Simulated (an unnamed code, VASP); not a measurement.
## GaSe in two plane-wave programs

Aim: how closely do two programs agree when they are given the same cell, functional and k mesh? The structure shown is the start of the unnamed-code relaxation below; VASP solves that cell, so the two are compared at the walk's first step.

Calculated with the unnamed code; plane waves, with VASP 6.6.1 beside it; PBE.

### 1. The structure

The cell holds 4 atoms: 2 Se and 2 Ga. Cell: a = 5.790 Å, b = 5.790 Å, c = 29.566 Å, α = 90.0°, β = 90.0°, γ = 141.4°. Vacuum lies along c. The height across the vacuum is the one that the program set for its solve, not the one typed.

### 2. The unnamed code: relaxation, PBE

The unnamed code runs on its default PAW (the set named soft_2) files.

The two programs are compared at the cell with which this relaxation starts, whose forces are those of its first step.

Contents of input.yaml:

```yaml
crystal:
  lattice:
    - [5.79019377, 0.0, 0.0]
    - [-4.52505658, 3.61250699, 0.0]
    - [0.0, 0.0, 19.09573799]
  atoms:
    - { symbol: Se, position: [0.59210865, 0.40789135, 0.42451054] }
    - { symbol: Se, position: [0.1745285, 0.8254715, 0.57548946] }
    - { symbol: Ga, position: [0.0, 0.0, 0.49894568] }
    - { symbol: Ga, position: [0.76663715, 0.23336285, 0.50105432] }
  periodic: [true, true, false]
kpoints:
  mp_grid: { grid: [7, 7, 1] }
scf:
  occupations: { method: fermi_dirac, width: 0.05 }
hamiltonian:
  xc: pbe
  pseudopotentials: { kind: paw }
output:
  forces: true
  stress: true
relax:
  f_tol: 0.02
  max_steps: 50
  cell: {}
```

Launch:

```sh
dft run input.yaml --threads 4 --pin off --max-ram 8192MiB --backend cpu --events-out ev --progress --plain --runs-dir out
```

Numbers of over 12 decimals in the logs are rounded to 6 here.

Output:

```text
Warning: crystal.periodic: the lattice vector that does not repeat stood 0.000° off the slab's normal, 19.096 Å along it as the deck builds it. The run solves the slab on a vector along the normal, 29.566 Å long, with every atom where it was (on the deck's vector they left 16.21 Å outside them, and the widest stretch free of ions among them is 1.42 Å). A fractional position that the run reports is one of the run's ce [...]
crystal.periodic: the lattice vector that does not repeat stood 0.000° off the slab's normal, 19.096 Å along it as the deck builds it. The run solves the slab on a vector along the normal, 29.566 Å long, with every atom where it was (on the deck's vector they left 16.21 Å outside them, and the widest stretch free of ions among them is 1.42 Å). A fractional position that the run reports is one of the run's cell, which [...]
Engine: dft, x86_64-unknown-linux-gnu
Pseudopotentials: kind: paw
Pseudopotential: Se, paw, valence charge 16, recommended cutoff 420 eV (normal), Se.paw
Pseudopotential: Ga, paw, valence charge 13, recommended cutoff 420 eV (normal), Ga.paw
Functional definition: PBE
  parameter kappa = 0.804
  parameter beta = 0.066725
  exchange = pbe_x(kappa = kappa, mu = beta*pi^2/3)
  correlation = pbe_c(beta = beta)
Crystal: 4 atoms, lattice volume = 618.438 Å³
Basis set: ecut = 420 eV, 12159 PW (Γ), exchange–correlation on 80×80×400 points (8 copies of the dense FFT grid, shifted against one another)
Bands: 35, of which v1, the nominal top of the filled ones, is band 29 counted from 1 (28 counted from 0)
Symmetry: 4 space group operations
Space group: C2/m (ITA 12), of the structure as read, at distance tolerance 8.5e-5 Å
k-points: 16 of 49
Non-local potential: Se, projectors of the file, l = 0: 2, l = 1: 2, l = 2: 3, l = 3: 1
Non-local potential: Ga, projectors of the file, l = 0: 2, l = 1: 2, l = 2: 3, l = 3: 1
PAW form: soft (Blöchl's): semilocal exchange-correlation on the pseudo side does not see the compensation charge
PAW one-centre angular grid: Se, 590 points (default); XC on 64 Gauss nodes
PAW one-centre angular grid: Ga, 590 points (default); XC on 64 Gauss nodes
Initial density: superposition of atomic densities (neutral atoms: chi_scale 0, normalization atom), corrected by the library's trained network
Initial wavefunctions: pseudopotential atomic-orbital guess
Functional: x = pbe(κ = 0.804, μ = 0.219515), c = pbe(β = 0.066725)
SCF iter   1: F=—  HF=-18505.901199 eV  |F-HF|=—  |Δ(HF+E_count)|=         —  Δρ=7.79e-4  dr2=7.46e-3  ethr=1.77e-3  ⟨swp⟩=10.6  Hψ=2872  notcnv=0
[...]
SCF iter   3: F=—  HF=-18506.361692 eV  |F-HF|=—  |Δ(HF+E_count)|=   1.90e-4  Δρ=8.65e-5  dr2=7.12e-5  ethr=2.32e-6  ⟨swp⟩=2.0  Hψ=864  notcnv=0
SCF iter   4: F=—  HF=-18506.361591 eV  |F-HF|=—  |Δ(HF+E_count)|=   1.01e-4  Δρ=4.84e-5  dr2=1.66e-5  ethr=1.23e-7  ⟨swp⟩=3.0  Hψ=1131  notcnv=0
SCF iter   5: F=—  HF=-18506.361590 eV  |F-HF|=—  |Δ(HF+E_count)|=   6.10e-7  Δρ=1.29e-5  dr2=1.79e-6  ethr=2.87e-8  ⟨swp⟩=2.5  Hψ=877  notcnv=0
SCF iter   6: F=-18506.361590 eV  HF=-18506.361590 eV  |F-HF|=1.04e-7  |Δ(HF+E_count)|=   2.73e-7  Δρ=5.85e-6  dr2=2.11e-7  ethr=6.90e-10  ⟨swp⟩=7.0  Hψ=2826  notcnv=0
SCF 4 converged in 6 iterations: F = -18506.361590 eV  dr2 = 2.11e-7
relax step   4: F+E_penalty+E_count = -18506.36159009 eV  Δ(F+E_penalty+E_count) = -3.541e-2 eV  max|allowed force component| = 6.712e-2 eV/Å  Δτ_max = 0.0545 Å  P = -0.222 N/m  Ω = 571.765 Å³  energy of the carried Pulay correction = +1.300e-3 eV  fix = [c, alpha, beta]  reactions: c -0.000 N/m; alpha -0.000, beta +0.000 N/m/rad  (6 SCF iters, dr2 threshold 4.00e-7 eV, accepted)
[...]
relax step   5: F+E_penalty+E_count = -18506.36375421 eV  Δ(F+E_penalty+E_count) = -2.164e-3 eV  max|allowed force component| = 1.862e-2 eV/Å  Δτ_max = 0.0130 Å  P = -0.059 N/m  Ω = 566.592 Å³  energy of the carried Pulay correction = +1.451e-3 eV  fix = [c, alpha, beta]  reactions: c +0.000 N/m; alpha +0.000, beta -0.000 N/m/rad  (5 SCF iters, dr2 threshold 2.82e-7 eV, accepted)
[...]
relax step   6: F+E_penalty+E_count = -18506.36427735 eV  Δ(F+E_penalty+E_count) = -5.231e-4 eV  max|allowed force component| = 3.704e-3 eV/Å  Δτ_max = 0.0060 Å  P = -0.002 N/m  Ω = 564.510 Å³  energy of the carried Pulay correction = +1.511e-3 eV  fix = [c, alpha, beta]  reactions: c +0.000 N/m; alpha +0.000, beta -0.000 N/m/rad  (5 SCF iters, dr2 threshold 3.32e-8 eV, accepted)
[...]
relax step   7: F+E_penalty+E_count = -18506.36283895 eV  Δ(F+E_penalty+E_count) = +1.438e-3 eV  max|allowed force component| = 3.640e-3 eV/Å  Δτ_max = 0.0000 Å  P = -0.003 N/m  Ω = 564.510 Å³  fix = [c, alpha, beta]  reactions: c +0.000 N/m; alpha +0.000, beta -0.000 N/m/rad  stress off target by 1.06e-2 N/m on what of the cell is left free  SCF on the basis re-selected at this cell (its energy is not comparable with the rows above)  (7 SCF iters)
basis re-selected at this cell: Δ(F+E_penalty+E_count) = +1.438e-3 eV, ΔP = -0.001 N/m vs the last step (what re-selecting the basis moved, of the pressure what is left beyond the Pulay correction that the steps carried, after the strain that the cell walked since its last selection, with what the two solves' SCF thresholds leave and, on support functions, any second-order correction that the steps lacked; it is no measure of the basis error at this ecutwfc). The dense FFT grid was sized anew with the basis: this SCF ran on 36×36×200 points, the steps before it on 40×40×200, so part of this shift can come from that change (see relax.cell in the input reference). [rest of the remark cut]
SCF converged after 7 iterations
Free energy (F): -18506.362839 eV
Harris-Foulkes:  -18506.362839 eV  (|F-HF|=1.24e-10)
Internal energy: -18506.362839 eV  (E = F + TS)
E sigma→0 (E₀):  -18506.362839 eV
Entropy (-TS):   -0.000000 eV (-0.000 meV/atom)
Fermi energy:    -4.546176 eV
--- Per-component energies (eV) ---
  E_band       = -1633.976095
  E_kinetic    = 466.069024
  E_local      = -104097.533773  (includes V_loc(G=0)·N_el)
  E_nonlocal   = -342.033947
  E_hartree    = 51517.162178
  E_xc         = -345.188516
  E_vxc        = -310.214441  (∫ρ·V_xc dr)
  E_paw        = -7800.239905  (= ΣΔE_a)
  E_vpaw       = -384.585957  (= ΣTr[D̂ρ^β])
  E_aug_tail   = -0.001387  (compensation charges beyond the density's cutoff)
  E_ewald      = 42095.403486
  E_smearing   = -0.000000  (= −TS)
  E_closure    = -0.000000  (closes the sum)
  Σ components = -18506.362839   (vs F -18506.362839, Δ=0.00e0)
--- Forces (eV/Å), atoms counted from 1 ---
  atom   1  Se     0.00015823    -0.00005541    -0.00189871
  atom   2  Se    -0.00015823     0.00005541     0.00189871
  atom   3  Ga    -0.00030657     0.00010736    -0.00363958
  atom   4  Ga     0.00030657    -0.00010736     0.00363958
  max |Σ_I F_I| component: 4.34e-19 eV/Å
--- 2D stress c σ (N/m, compression-positive) ---
        0.002869      -0.004704      -0.000000
       -0.004704      -0.008915      -0.000000
       -0.000000      -0.000000      -0.000000
  P = ½ c Tr σ = -0.0030 N/m
--- Relaxed structure (6 steps of the walk, 6 accepted, 1 SCFs on fresh bases) ---
  F+E_penalty+E_count = -18506.36283895 eV   max|allowed force component| = 3.640e-3 eV/Å   (the final SCF, on the basis selected at the relaxed cell)
  cell:  # Å, volume = 564.5103 Å³
    - [5.341542, 0.156580, 0]
    - [-4.076743, 3.454961, 0]
    - [0, 0, 29.566108]
  atoms:
    - { symbol: Se, position: [0.595645, 0.404355, 0.268492] }
    - { symbol: Se, position: [0.170993, 0.829007, 0.377374] }
    - { symbol: Ga, position: [0.00311288, -0.00311288, 0.312979] }
    - { symbol: Ga, position: [0.763524, 0.236476, 0.332886] }
```

It took 38 s on 4 threads of Intel Xeon Platinum 8488C (Sapphire Rapids), shared host; peak memory 1.3 GiB.

Reading the cycles: dr2 is the Hartree energy of the density residual (eV), the measure of convergence; HF is the Harris–Foulkes estimate of the energy, which meets the free energy F at convergence.

### 3. VASP: single point, PBE, start cell

The same cell, functional, mesh and smearing now go to VASP, with its own data sets.

Lines of VASP's logs that name or quote its potential files are left out.

Contents of INCAR:

```
SYSTEM = GaSe
PREC = Accurate
ENCUT = 400
EDIFF = 1E-06
NELM = 120
ISMEAR = -1
SIGMA = 0.05
LREAL = .FALSE.
ALGO = Normal
GGA = PE
NBANDS = 25
LORBIT = 11
LWAVE = .FALSE.
LCHARG = .FALSE.
ISIF = 2
LDIPOL = .TRUE.
IDIPOL = 3
DIPOL = 0.5 0.5 0.323
LVHAR = .TRUE.
LASPH = .TRUE.
GGA_COMPAT = .FALSE.
EFERMI = MIDGAP
NELMDL = -8
KPAR = 2
```

Contents of POSCAR:

```
GaSe
1.0
    5.7901940000      0.0000000000      0.0000000000
   -4.5250570000      3.6125070000      0.0000000000
    0.0000000000      0.0000000000     29.5661080000
Se Ga
2 2
Direct
    0.5921085133      0.4078912511      0.2741768379
    0.1745287162      0.8254716185      0.3716889622
    0.0000000000      0.0000000000      0.3222519515
    0.7666372295      0.2333628696      0.3236138487
```

Contents of KPOINTS:

```
Automatic mesh
0
Gamma
7 7 1
0 0 0
```

Potentials, in the order of the species: Se and Ga_d (PBE family, release 64).

Launch:

```sh
mpirun -np 2 vasp_std
```

Output:

```text
[banner, memory and clock lines left out]
running    2 mpi-ranks, on    1 nodes
 distrk:  each k-point on    1 cores,    2 groups
 distr:  one band on    1 cores,    1 groups

 POSCAR found type information on POSCAR SeGa
 POSCAR found :  2 types and       4 ions
 LDA part: xc-table for (Slater+PW92), standard interpolation
 POSCAR, INCAR and KPOINTS ok, starting setup
 FFT: planning ... GRIDC
 FFT: planning ... GRID_SOFT
 FFT: planning ... GRID
 WAVECAR not read
 entering main loop
       N       E                     dE             d eps       ncg     rms          rms(c)
DAV:   1     0.197070759558E+03    0.19707E+03   -0.13634E+04  1056   0.941E+02
DAV:   2     0.115405285299E+02   -0.18553E+03   -0.18226E+03  1031   0.212E+02
DAV:   3    -0.140719335427E+02   -0.25612E+02   -0.25489E+02  1035   0.810E+01
DAV:   4    -0.149768656654E+02   -0.90493E+00   -0.90280E+00  1183   0.174E+01
DAV:   5    -0.149891805172E+02   -0.12315E-01   -0.12306E-01  1072   0.208E+00
DAV:   6    -0.149895755005E+02   -0.39498E-03   -0.39496E-03  1240   0.390E-01
DAV:   7    -0.149895788757E+02   -0.33752E-05   -0.33751E-05  1144   0.340E-02
DAV:   8    -0.149895789971E+02   -0.12141E-06   -0.12142E-06   864   0.673E-03    0.500E+00
DAV:   9    -0.145592406628E+02    0.43034E+00   -0.88240E-01  1199   0.150E+01    0.305E+00
DAV:  10    -0.145039034589E+02    0.55337E-01   -0.46528E-01  1031   0.439E+00    0.787E-01
DAV:  11    -0.145022006337E+02    0.17028E-02   -0.79550E-02  1048   0.328E+00    0.283E-01
DAV:  12    -0.145032066273E+02   -0.10060E-02   -0.96135E-03  1032   0.113E+00    0.142E-01
DAV:  13    -0.145034309140E+02   -0.22429E-03   -0.10816E-03  1120   0.264E-01    0.641E-02
DAV:  14    -0.145035746536E+02   -0.14374E-03   -0.67884E-04  1024   0.135E-01    0.274E-02
[...]
DAV:  18    -0.145040176386E+02   -0.17740E-03   -0.16081E-05   785   0.202E-02    0.411E-03
DAV:  19    -0.145040792122E+02   -0.61574E-04   -0.59306E-06   853   0.134E-02    0.227E-03
DAV:  20    -0.145041164537E+02   -0.37242E-04   -0.28167E-06   787   0.566E-03    0.221E-03
DAV:  21    -0.145041225130E+02   -0.60592E-05   -0.23316E-07   752   0.364E-03    0.101E-03
DAV:  22    -0.145041335702E+02   -0.11057E-04   -0.41981E-07   683   0.232E-03    0.513E-04
DAV:  23    -0.145041356036E+02   -0.20334E-05   -0.41736E-08   760   0.140E-03    0.384E-04
DAV:  24    -0.145041385965E+02   -0.29929E-05   -0.64202E-08   696   0.853E-04    0.941E-05
DAV:  25    -0.145041390128E+02   -0.41631E-06   -0.42686E-09   760   0.730E-04
   1 F= -.14504139E+02 E0= -.14504139E+02  d E =-.209611E-08
```

Parts of OUTCAR (step 3):

```text
ion  position               nearest neighbor table
   1  0.592  0.408  0.274-   4 2.40   3 2.59   3 2.59
   2  0.175  0.825  0.372-   3 2.40   4 2.59   4 2.59
   3  0.000  0.000  0.322-   2 2.40   4 2.55   1 2.59   1 2.59
   4  0.767  0.233  0.324-   1 2.40   3 2.55   2 2.59   2 2.59

  LATTYP: Found a base centered orthorhombic cell.
 ALAT       =     3.8276335318
 B/A-ratio  =     2.8554272965
 C/A-ratio  =     7.7243831611

 Subroutine GETGRP returns: Found  4 space group operations
 (whereof  2 operations were pure point group operations)

The static configuration has the point symmetry C_1h.
 The point group associated with its full space group is C_2h.

 Found     16 irreducible k-points:

   k-points           NKPTS =     16   k-points in BZ     NKDIM =     16   number of bands    NBANDS=     25

   dimension x,y,z NGX =    40 NGY =   40 NGZ =  196
   dimension x,y,z NGXF=    80 NGYF=   80 NGZF=  392

   ENCUT  =  400.0 eV  29.40 Ry    5.42 a.u.   9.44  9.44 48.21*2*pi/ulx,y,z

   NELECT =      38.0000    total number of electrons

 k-points in reciprocal lattice and weights: Automatic mesh
   0.00000000  0.00000000  0.00000000       0.020
   0.14285714  0.00000000  0.00000000       0.082
   0.28571429 -0.00000000  0.00000000       0.082
   0.42857143 -0.00000000  0.00000000       0.082
   0.14285714  0.14285714  0.00000000       0.041
   0.28571429  0.14285714  0.00000000       0.082
   0.42857143  0.14285714  0.00000000       0.082
  -0.42857143  0.14285714  0.00000000       0.082
  -0.28571429  0.14285714  0.00000000       0.082
[...]
0.42857143  0.42857143  0.00000000       0.041
  -0.42857143  0.42857143  0.00000000       0.041

 dipolmoment           0.000000      0.000000      0.000006 electrons x Angstroem

 average (electrostatic) potential at core
       1 -61.7544       2 -61.7544       3 -74.2472       4 -74.2472

 E-fermi :  -3.3775

 k-point     1 :       0.0000    0.0000    0.0000
  band No.  band energies     occupation
    ...
     15      -7.5402      2.00000
     16      -5.7605      2.00000
     17      -5.7265      2.00000
     18      -4.8853      2.00000
     19      -4.4904      2.00000
     20      -2.4940      0.00000
     21      -1.9544      0.00000
     22      -0.0288      0.00000
     23       0.1522      0.00000
     24       0.9042      0.00000
    ...

 k-point     2 :       0.1429    0.0000    0.0000
  band No.  band energies     occupation
    ...
     15      -7.3390      2.00000
     16      -6.5481      2.00000
     17      -5.8158      2.00000
     18      -5.0622      2.00000
     19      -4.7599      2.00000
     20      -2.2650      0.00000
     21      -1.3065      0.00000
     22      -0.9469      0.00000
     23       0.7309      0.00000
     24       1.0509      0.00000
    ...

 k-point     3 :       0.2857   -0.0000    0.0000
  band No.  band energies     occupation
    ...
     15      -7.4230      2.00000
     16      -6.6986      2.00000
     17      -6.1538      2.00000
     18      -5.7168      2.00000
     19      -4.8912      2.00000
     20      -2.1666      0.00000
     21      -1.6036      0.00000
     22      -0.4522      0.00000
     23       0.9622      0.00000
     24       1.5168      0.00000
    ...

  Total       -2.2327675     -0.4295407      1.7571811      0.7197887     -0.7943820      2.2683012
  in kB       -5.7843974     -1.1128046      4.5523026      1.8647458     -2.0579936      5.8764539
  external PRESSURE =      -0.7816331 kB  Pullay stress =       0.0000000 kB

  energy-cutoff  :      400.00
  volume of cell :      618.44
      direct lattice vectors                 reciprocal lattice vectors
     5.790194000  0.000000000  0.000000000     0.172705785  0.216332735  0.000000000
    -4.525057000  3.612507000  0.000000000     0.000000000  0.276816073  0.000000000
     0.000000000  0.000000000 29.566108000     0.000000000  0.000000000  0.033822511

 POSITION                                       TOTAL-FORCE (eV/Angst)
 -----------------------------------------------------------------------------------
      1.58269      1.47351      8.10634        -0.788039      0.275979     -0.636341
     -2.72475      2.98202     10.98940         0.788039     -0.275979      0.636341
      0.00000      0.00000      9.52774         0.099128     -0.034716     -1.101260
      3.38300      0.84302      9.56800        -0.099128      0.034716      1.101260
 -----------------------------------------------------------------------------------
    total drift:                               -0.000273     -0.000021      0.000123

  FREE ENERGIE OF THE ION-ELECTRON SYSTEM (eV)
  ---------------------------------------------------
  free  energy   TOTEN  =       -14.5041390128 eV

  energy  without entropy=      -14.5041390107  energy(sigma->0) =      -14.50413901

 vacuum level on the upper side and lower side of the slab         1.351         1.351

 total charge
# of ion       s       p       d       tot
------------------------------------------
    1        1.468   2.346   0.027   3.841
    2        1.468   2.346   0.027   3.841
    3        0.901   0.663   9.983  11.547
    4        0.901   0.663   9.983  11.547
--------------------------------------------------
tot          4.739   6.018  20.019  30.776

[... 3 further parts left out ...]
```

### 4. Side by side

Known differences besides the potentials themselves: the unnamed code cuts the interaction across the vacuum, VASP repeats the sheet with a dipole correction (LDIPOL); the data sets hold 58 valence electrons in the unnamed code (on its default PAW (the set named soft_2) files) and 38 in VASP; the cutoff is 420 eV in the unnamed code and 400 eV in VASP. Total energies have different zeros and are not compared.

Forces (eV/Å; atoms numbered as in POSCAR):

```csv
atom,"unnamed code x, y, z","VASP x, y, z"
Se1,"-0.781, 0.273, -0.612","-0.788, 0.276, -0.636"
Se2,"0.781, -0.273, 0.612","0.788, -0.276, 0.636"
Ga3,"0.115, -0.040, -1.103","0.099, -0.035, -1.101"
Ga4,"-0.115, 0.040, 1.103","-0.099, 0.035, 1.101"
```

The forces differ by 13 meV/Å r.m.s., which is 2.0 % of the r.m.s. force of 0.623 eV/Å (both taken over all components). Where the cell holds vacuum, a pressure given here is an average over it and none of the material.

### 5. Outcome

| Item | Value |
| --- | --- |
| r.m.s. force difference (single point, PBE, start cell) | 2.0 % of the r.m.s. force |

**Reading.** The r.m.s. force difference is 2.0 % of the r.m.s. force (single point, PBE, start cell), within the 3 % picked in this series as the mark of a large difference. The data sets hold unlike numbers of valence electrons (58 in the unnamed code and 38 in VASP), so part of the differences may come from the potentials. How closely two codes agree says nothing of how well the functional describes the real material.

[Lines on the potential files, build, host, timing and source positions are cut from VASP's logs without a mark.]

[Logs are printed without paths, hosts, clocks, repeated set-up lines and the standing remarks that a program may print on its own settings, such as how far it seeks lower states.]

[Hosts, paths, dates, database ids (printed as entryN), source tags and the programs' standing remarks are cut or masked in the printed files.]

[VASP runs that did not converge can be left out without a line of their own.]
